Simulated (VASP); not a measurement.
Runs of VASP 6.6.1 on FeCu. The structure is orthorhombic, space group Cmmm (No. 65). The conventional cell has a = 2.877 Å, b = 3.976 Å, c = 4.138 Å, α = 90.00°, β = 90.00°, γ = 90.00°. Cu (site symmetry mmm) has 4 Cu at 2.45 Å and 4 Fe at 2.52 Å as nearest neighbours. Around Fe (site symmetry mmm) lie 4 Fe at 2.45 Å and 4 Cu at 2.52 Å. The cell comes from a database or a generator and needn't be the stable form of this composition.

```tsv
task	level	cell	k mesh	cutoff (eV)	smearing	mesh quality	gap on the mesh (eV)	pressure (GPa)	moment (μB)	relaxed volume (Å³/atom)
relaxation of cell and atoms	rSCAN	relaxed	8 × 8 × 5	600	methfessel-paxton 0.1 eV	not flagged	none	0.0	2.82	11.74
relaxation of cell and atoms	r2SCAN	relaxed	8 × 8 × 5	600	methfessel-paxton 0.1 eV	not flagged	none	0.0	2.83	11.80
relaxation of cell and atoms	r2SCAN+rVV10	relaxed	8 × 8 × 5	600	methfessel-paxton 0.1 eV	not flagged	none	0.0	2.83	11.68
phonons	r2SCAN	relaxed	6 × 6 × 4	600	methfessel-paxton 0.1 eV	coarse	-	-	(a)	-
single point	r2SCAN	as given	11 × 11 × 7	520	fermi-dirac 0.05 eV	not flagged	none	0.0	(b)	-
```

Alike in all rows: potentials or basis VASP PAW PBE potentials, release 64 (Cu, Fe); spin collinear, ferromagnetic start.

Problem. Fill in the values left out.

Solution. (a) 2.76; (b) 2.87.


A gap of «none» marks a metal or a gap under the smearing width.

Cost: 5 timed runs behind this took 2.4 to 22 min of wall time each (median 5.3 min), on one MPI rank of Intel Xeon 6975P-C (Granite Rapids). Of these: r2SCAN single point (2 atoms), 2.4 min; r2SCAN cell relaxation (2 atoms), 4.2 min; rSCAN cell relaxation (2 atoms), 5.5 min; r2SCAN phonon run, 22 min. The times give a sense of scale, and aren't a controlled comparison. The hosts were shared with other jobs, which can slow a run.
